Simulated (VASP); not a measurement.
# TaRu (P4/mmm) in VASP: a series of runs

TaRu is run at these levels: r2SCAN; tasks: single point.

All numbers are computed with VASP 6.6.1; they aren't measurements. Logs are shortened: lines on timing, memory, paths and dates and some standing lists are left out, and cuts for length are marked.

## (1) The cell of the first run

It takes space group P4/mmm (No. 123, tetragonal). Conventional cell: a = 3.187 Å, b = 3.187 Å, c = 3.283 Å, α = 90.00°, β = 90.00°, γ = 90.00°. Ta (site symmetry 4/mmm) has 8 Ru at 2.79 Å and 6 Ta at 3.19 to 3.28 Å within 3.7 Å. Within 3.7 Å of Ru (site symmetry 4/mmm) lie 8 Ta at 2.79 Å and 6 Ru at 3.19 to 3.28 Å.

## (2) Single point, r2SCAN (strain +0.000 along x and y, +0.030 along z)

POSCAR reads:

```
TaRu
1.0
    3.1870000000      0.0000000000      0.0000000000
    0.0000000000      3.1870000000      0.0000000000
    0.0000000000      0.0000000000      3.2826100000
Ta Ru
1 1
Direct
    0.5000000000      0.5000000000      0.5000000000
    0.0000000000      0.0000000000      0.0000000000
```

INCAR.step1 reads:

```
ALGO = Normal ; EDIFF = 1E-4
ENCUT = 520 ; GGA = PE
ISMEAR = 0 ; LASPH = True
LCHARG = False ; LREAL = False
LWAVE = True ; NBANDS = 20
NELM = 100 ; PREC = Accurate
SIGMA = 0.15
```

INCAR.step2 reads:

```
ALGO = Normal ; EDIFF = 1E-6
ENCUT = 520 ; ISIF = 2
ISMEAR = 0 ; ISTART = 1
LASPH = True ; LCHARG = False
LMIXTAU = True ; LREAL = False
LWAVE = False ; METAGGA = R2SCAN
NBANDS = 20 ; NELM = 100
PREC = Accurate ; SIGMA = 0.15
```

KPOINTS reads:

```
k-points
0
Gamma
  16 16 16
```

Potentials or basis: VASP PAW PBE potentials, release 64 (Ta_pv, Ru_pv).

Launch:

```console
> cat potpaw_PBE.64/Ta_pv/POTCAR potpaw_PBE.64/Ru_pv/POTCAR > POTCAR
> cp INCAR.step1 INCAR
> mpirun -np 1 vasp_std > vasp.out
> cp INCAR.step2 INCAR
> mpirun -np 1 vasp_std > vasp.out
```

OUTCAR:

```text
EDIFF = 1E-6
   ENCUT = 520
   ISIF = 2
   ISMEAR = 0
   ISTART = 1
   LASPH = True
   LREAL = False
   METAGGA = R2SCAN
   NELM = 100
   PREC = Accurate

 ion  position               nearest neighbor table
   1  0.500  0.500  0.500-   2 2.79   2 2.79   2 2.79   2 2.79   2 2.79   2 2.79   2 2.79   2 2.79

   2  0.000  0.000  0.000-   1 2.79   1 2.79   1 2.79   1 2.79   1 2.79   1 2.79   1 2.79   1 2.79

  LATTYP: Found a simple tetragonal cell.
 ALAT       =     3.1870000000
 C/A-ratio  =     1.0300000000

  Lattice vectors:

 A1 = (   3.1870000000,   0.0000000000,   0.0000000000)
 A2 = (   0.0000000000,   3.1870000000,   0.0000000000)
 A3 = (   0.0000000000,   0.0000000000,   3.2826100000)

Analysis of symmetry for initial positions (statically):
=====================================================================
 Subroutine PRICEL returns:
 Original cell was already a primitive cell.

 Routine SETGRP: Setting up the symmetry group for a
 simple tetragonal supercell.

 Subroutine GETGRP returns: Found 16 space group operations
 (whereof 16 operations were pure point group operations)
 out of a pool of 16 trial point group operations.

The static configuration has the point symmetry D_4h.

Analysis of symmetry for dynamics (positions and initial velocities):
=====================================================================
 Subroutine PRICEL returns:
 Original cell was already a primitive cell.

 Routine SETGRP: Setting up the symmetry group for a
 simple tetragonal supercell.

 Subroutine GETGRP returns: Found 16 space group operations
 (whereof 16 operations were pure point group operations)
 out of a pool of 16 trial point group operations.

The dynamic configuration has the point symmetry D_4h.

 Subroutine INISYM returns: Found 16 space group operations
 (whereof 16 operations are pure point group operations),
 and found     1 'primitive' translations

----------------------------------------------------------------------------------------

                                     Primitive cell

  volume of cell :      33.3414

  direct lattice vectors                    reciprocal lattice vectors
     3.187000000  0.000000000  0.000000000     0.313774710  0.000000000  0.000000000
     0.000000000  3.187000000  0.000000000     0.000000000  0.313774710  0.000000000
     0.000000000  0.000000000  3.282610000     0.000000000  0.000000000  0.304635641

  length of vectors
     3.187000000  3.187000000  3.282610000     0.313774710  0.313774710  0.304635641

  position of ions in fractional coordinates (direct lattice)
     0.500000000  0.500000000  0.500000000
     0.000000000  0.000000000  0.000000000

  ion indices of the primitive-cell ions
   primitive index   ion index
                 1           1
                 2           2

----------------------------------------------------------------------------------------

 KPOINTS: k-points

Automatic generation of k-mesh.
 Grid dimensions read from file:
 generate k-points for:   16   16   16

 Generating k-lattice:

  Cartesian coordinates                     Fractional coordinates (reciprocal lattice)
     0.019610919  0.000000000  0.000000000     0.062500000  0.000000000  0.000000000
     0.000000000  0.019610919  0.000000000     0.000000000  0.062500000  0.000000000
     0.000000000  0.000000000  0.019039728     0.000000000  0.000000000  0.062500000

  Length of vectors
     0.019610919  0.019610919  0.019039728

  Shift w.r.t. Gamma in fractional coordinates (k-lattice)
     0.000000000  0.000000000  0.000000000

 Subroutine IBZKPT returns following result:
 ===========================================

 Found    405 irreducible k-points:

 Following reciprocal coordinates:
            Coordinates               Weight
  0.000000  0.000000  0.000000      1.000000
  0.062500  0.000000  0.000000      4.000000
  0.125000  0.000000  0.000000      4.000000
  0.187500  0.000000  0.000000      4.000000
  0.250000  0.000000  0.000000      4.000000
  0.312500  0.000000  0.000000      4.000000
[... 16 lines left out ...]
  0.437500  0.125000  0.000000      8.000000
  0.500000  0.125000  0.000000      4.000000
 [... further k-points ...]
   k-points           NKPTS =    405   k-points in BZ     NKDIM =    405   number of bands    NBANDS=     20
   number of dos      NEDOS =    301   number of ions     NIONS =      2
   total plane-waves  NPLWV =  13824
   dimension x,y,z NGX =    24 NGY =   24 NGZ =   24
   dimension x,y,z NGXF=    48 NGYF=   48 NGZF=   48
   ions per type =               1   1
   NGX,Y,Z   is equivalent  to a cutoff of  12.52, 12.52, 12.15 a.u.
   NGXF,Y,Z  is equivalent  to a cutoff of  25.04, 25.04, 24.31 a.u.
 SYSTEM =  unknown system
   PREC   = accura    normal or accurate (medium, high low for compatibility)
   ISTART =      1    job   : 0-new  1-cont  2-samecut
   ICHARG =      0    charge: 1-file 2-atom 10-const
   ISPIN  =      1    spin polarized calculation?
   LNONCOLLINEAR =      F non collinear calculations
   LSORBIT =      F    spin-orbit coupling
   LASPH  =      T    aspherical Exc in radial PAW
   ENCUT  =  520.0 eV  38.22 Ry    6.18 a.u.   5.93  5.93  6.10*2*pi/ulx,y,z
   NELM   =    100;   NELMIN=  2; NELMDL=  0     # of ELM steps
   EDIFF  = 0.1E-05   stopping-criterion for ELM
   LREAL  =      F    real-space projection
   EDIFFG = 0.1E-04   stopping-criterion for IOM
   NSW    =      0    number of steps for IOM
   IBRION =     -1    ionic relax: 0-MD 1-quasi-New 2-CG
   NFREE  =      0    steps in history (QN), initial steepest desc. (CG)
   ISIF   =      2    stress and relaxation
   ISYM   =      2    0-nonsym 1-usesym 2-fastsym
   POTIM  = 0.5000    time-step for ionic-motion
   TEBEG  =    0.0;   TEEND  =   0.0 temperature during run
   PSTRESS=    0.0 pullay stress
   NELECT =      25.0000    total number of electrons
   NUPDOWN=      -1.0000    fix difference up-down
   EMIN   =  10.00;   EMAX   =-10.00  energy-range for DOS
   EFERMI =   0.00;   METHOD = LEGACY
   ISMEAR =     0;   SIGMA  =   0.15  broadening in eV -4-tet -1-fermi 0-gaus
   EFERMI_NEDOS =   21; number of points for ismear=-14 and -15
   IALGO  =     38    algorithm
   IMIX   =      4    mixing-type and parameters
     AMIX     =   0.40;   BMIX     =  1.00
     AMIX_MAG =   1.60;   BMIX_MAG =  1.00
  volume/ion in A,a.u.               =      16.67       112.50
  Fermi-wavevector in a.u.,A,eV,Ry     =   1.487283  2.810558 30.096244  2.212012
  Thomas-Fermi vector in A             =   2.600463
   LORBIT       =      0    0 simple, 1 ext, 2 COOP (PROOUT), +10 PAW based schemes
   METAGGA = R2SCAN    functional components
   LHFCALC =     F    Hartree Fock is set to
   AEXX    =    0.0000 exact exchange contribution
   IVDW    =     0    specifies the selected vdW correction
   LEPSILON=     F    determine dielectric tensor
   LRPA    =     F    only Hartree local field effects (RPA)
 non-spin polarized calculation
 Gauss-broadening in eV      SIGMA  =   0.15
  energy-cutoff  :      520.00
  volume of cell :       33.34
 maximum number of plane-waves:       928
 NGX is ok and might be reduce to    24
   NGX = 11   NGY = 11   NGZ = 13

 number of electron      25.0000001 magnetization

 Free energy of the ion-electron system (eV)
  ---------------------------------------------------
  ext. energy  EPLUGINS =         0.00000000
  ---------------------------------------------------
  free energy    TOTEN  =       -74.57985976 eV

  energy without entropy =      -74.54781284  energy(sigma->0) =      -74.56383630

 E-fermi :   8.8801     XC(G=0): -14.1522

 val. band max:        8.8797921030   @ k =   0.3125   0.3125   0.0000
 cond. band min:       8.8804784865   @ k =   0.5000   0.0625   0.5000
 fundamental gap:      0.0006863835
 Fermi energy:         8.8801273096

 k-point     1 :       0.0000    0.0000    0.0000
  band No.  band energies     occupation
      1     -35.6951      2.00000
      2     -35.6951      2.00000
      3     -35.6729      2.00000
      4     -27.5919      2.00000
      5     -27.5598      2.00000
      6     -27.5598      2.00000
[... 12 lines left out ...]
     19      17.2111      0.00000
     20      17.2111      0.00000

 k-point     2 :       0.0625    0.0000    0.0000
  band No.  band energies     occupation
      1     -35.6990      2.00000
      2     -35.6945      2.00000
      3     -35.6722      2.00000
      4     -27.5918      2.00000
      5     -27.5725      2.00000
      6     -27.5596      2.00000
[... 12 lines left out ...]
     19      16.9032      0.00000
     20      17.5881      0.00000

 k-point     3 :       0.1250    0.0000    0.0000
  band No.  band energies     occupation
      1     -35.7102      2.00000
      2     -35.6926      2.00000
      3     -35.6701      2.00000
      4     -27.6086      2.00000
      5     -27.5916      2.00000
      6     -27.5591      2.00000
[... 12 lines left out ...]
     19      17.2950      0.00000
     20      17.8045      0.00000

 k-point     4 :       0.1875    0.0000    0.0000
  band No.  band energies     occupation
      1     -35.7268      2.00000
      2     -35.6898      2.00000
      3     -35.6670      2.00000
      4     -27.6623      2.00000
      5     -27.5913      2.00000
      6     -27.5583      2.00000
[... 12 lines left out ...]
     19      17.2950      0.00000
     20      18.7604      0.00000

 k-point     5 :       0.2500    0.0000    0.0000
  band No.  band energies     occupation
      1     -35.7464      2.00000
      2     -35.6864      2.00000
      3     -35.6633      2.00000
      4     -27.7250      2.00000
      5     -27.5910      2.00000
      6     -27.5573      2.00000
[... 12 lines left out ...]
     19      17.2950      0.00000
     20      18.7607      0.00000
[... 353 lines left out ...]
      6     -27.5873      2.00000
[... 12 lines left out ...]
     19      17.2949      0.00000
     20      18.7583      0.00000

 k-point    22 :       0.3750    0.1250    0.0000
  band No.  band energies     occupation
      1     -35.7829      2.00000
      2     -35.6984      2.00000
      3     -35.6547      2.00000
      4     -27.8296      2.00000
      5     -27.5949      2.00000
      6     -27.5863      2.00000
[... 12 lines left out ...]
     19      17.2949      0.00000
     20      18.7588      0.00000

 k-point    23 :       0.4375    0.1250    0.0000
  band No.  band energies     occupation
      1     -35.7942      2.00000
      2     -35.6969      2.00000
      3     -35.6527      2.00000
      4     -27.8629      2.00000
      5     -27.5935      2.00000
      6     -27.5857      2.00000
[... 12 lines left out ...]
     19      17.2949      0.00000
     20      18.7590      0.00000

 k-point    24 :       0.5000    0.1250    0.0000
  band No.  band energies     occupation
      1     -35.7981      2.00000
      2     -35.6965      2.00000
      3     -35.6520      2.00000
      4     -27.8745      2.00000
      5     -27.5930      2.00000
      6     -27.5854      2.00000
[... 12 lines left out ...]
     19      17.2949      0.00000
     20      18.7590      0.00000

 [... further k-points ...]
[... 5 lines left out ...]
  --------------------------------------------------------------------------------------
  -------------------------------------------------------------------------------------
  Total       -3.1961606     -3.1961606     -1.9028395      0.0000000      0.0000000      0.0000000
  in kB     -153.5874613   -153.5874613    -91.4385472      0.0000000      0.0000000      0.0000000
  external PRESSURE =    -132.8711566 kB  Pullay stress =       0.0000000 kB

 VOLUME and BASIS-vectors are now :
 -----------------------------------------------------------------------------
  energy-cutoff  :      520.00
  volume of cell :       33.34
      direct lattice vectors                 reciprocal lattice vectors
     3.187000000  0.000000000  0.000000000     0.313774710  0.000000000  0.000000000
     0.000000000  3.187000000  0.000000000     0.000000000  0.313774710  0.000000000
     0.000000000  0.000000000  3.282610000     0.000000000  0.000000000  0.304635641

 POSITION                                       TOTAL-FORCE (eV/Angst)
 -----------------------------------------------------------------------------------
      1.59350      1.59350      1.64131         0.000000      0.000000      0.000000
      0.00000      0.00000      0.00000         0.000000      0.000000      0.000000
 -----------------------------------------------------------------------------------
    total drift:                                0.000000      0.000000     -0.000000

  FREE ENERGIE OF THE ION-ELECTRON SYSTEM (eV)
  ---------------------------------------------------
  free  energy   TOTEN  =       -74.5798597558 eV

  energy  without entropy=      -74.5478128351  energy(sigma->0) =      -74.56383630
```

Run time: 3.3 min. Hardware: 1 thread of Intel Xeon 6975P-C (Granite Rapids), shared host; peak memory 0.36 GiB.

What came out:

```yaml
Free_energy: -74.5799 eV
Pressure: -13.3 GPa
Band_gap_on_the_k_mesh: zero (an odd number of electrons rules out a gap without spin polarisation)
```

Caveat: the cell differs from its parent crystal (strain +0.000 along x and y, +0.030 along z); the stress differs along the axes, from -15 to -9 GPa; the PAW data sets were made with another functional, which shifts forces and pressure a little; spin-orbit coupling is left out, which moves the levels of the heavy elements.

## (3) Single point, r2SCAN (strain +0.015 along x and y, +0.000 along z)

POSCAR reads:

```
TaRu
1.0
    3.2348050000      0.0000000000      0.0000000000
    0.0000000000      3.2348050000      0.0000000000
    0.0000000000      0.0000000000      3.1870000000
Ta Ru
1 1
Direct
    0.5000000000      0.5000000000      0.5000000000
    0.0000000000      0.0000000000      0.0000000000
```

INCAR.step1 reads:

```
SYSTEM = TaRu
PREC = Accurate ; ENCUT = 520
ISMEAR = 0 ; SIGMA = 0.15
LREAL = .False. ; LASPH = .True.
NELM = 80 ; NBANDS = 20
GGA = PE ; ALGO = Normal
EDIFF = 1E-4 ; LWAVE = .True.
LCHARG = .False.
```

INCAR.step2 reads:

```
SYSTEM = TaRu
PREC = Accurate ; ENCUT = 520
EDIFF = 1E-6 ; ISMEAR = 0
SIGMA = 0.15 ; LREAL = .False.
LASPH = .True. ; NELM = 80
ALGO = Normal ; ISIF = 2
LWAVE = .False. ; LCHARG = .False.
METAGGA = R2SCAN ; LMIXTAU = .True.
NBANDS = 20 ; ISTART = 1
```

KPOINTS reads:

```
Automatic mesh
0
Gamma
  16 16 16
  0 0 0
```

Potentials or basis: VASP PAW PBE potentials, release 64 (Ta_pv, Ru_pv).

Launch:

```console
> cat potpaw_PBE.64/Ta_pv/POTCAR potpaw_PBE.64/Ru_pv/POTCAR > POTCAR
> cp INCAR.step1 INCAR
> mpirun -np 1 vasp_std > vasp.out
> cp INCAR.step2 INCAR
> mpirun -np 1 vasp_std > vasp.out
```

It took 3.3 min on 1 thread of Intel Xeon 6975P-C (Granite Rapids), shared host; peak memory 0.36 GiB.

It converged, with:

| Item | Value |
| --- | --- |
| Free energy | -74.5685 eV |
| Pressure | -13.3 GPa |
| Band gap on the k mesh | zero (an odd number of electrons rules out a gap without spin polarisation) |

Stress tensor (GPa, compression positive):
```
-12.35   0.00   0.00
  0.00 -12.35   0.00
  0.00   0.00 -15.18
```

Levels at points of the mesh, in eV from the Fermi level:
| k point | band 11 | band 12 | band 13 | band 14 | band 15 | band 16 |
| --- | --- | --- | --- | --- | --- | --- |
| (0.00, 0.00, 0.00) | -2.40 | -2.40 | 0.92 | 1.13 | 3.91 | 3.91 |
| (0.50, 0.00, 0.00) | -2.45 | -2.33 | -1.50 | -0.08 | 0.11 | 0.66 |
| (0.50, 0.50, 0.00) | -0.39 | -0.03 | 0.15 | 0.15 | 1.41 | 3.95 |
| (0.00, 0.00, 0.50) | -2.57 | -2.24 | -1.55 | -0.11 | -0.11 | 0.90 |
| (0.50, 0.00, 0.50) | -0.34 | 0.18 | 0.25 | 0.27 | 1.65 | 4.07 |
| (0.50, 0.50, 0.50) | -3.04 | -2.97 | -0.30 | -0.23 | 4.14 | 4.26 |

Caveat: the cell differs from its parent crystal (strain +0.015 along x and y, +0.000 along z); the cell stands under tension; the PAW data sets were made with another functional, which shifts forces and pressure a little; spin-orbit coupling is left out, which moves the levels of the heavy elements.

(Part 1 of 3 ends here.)
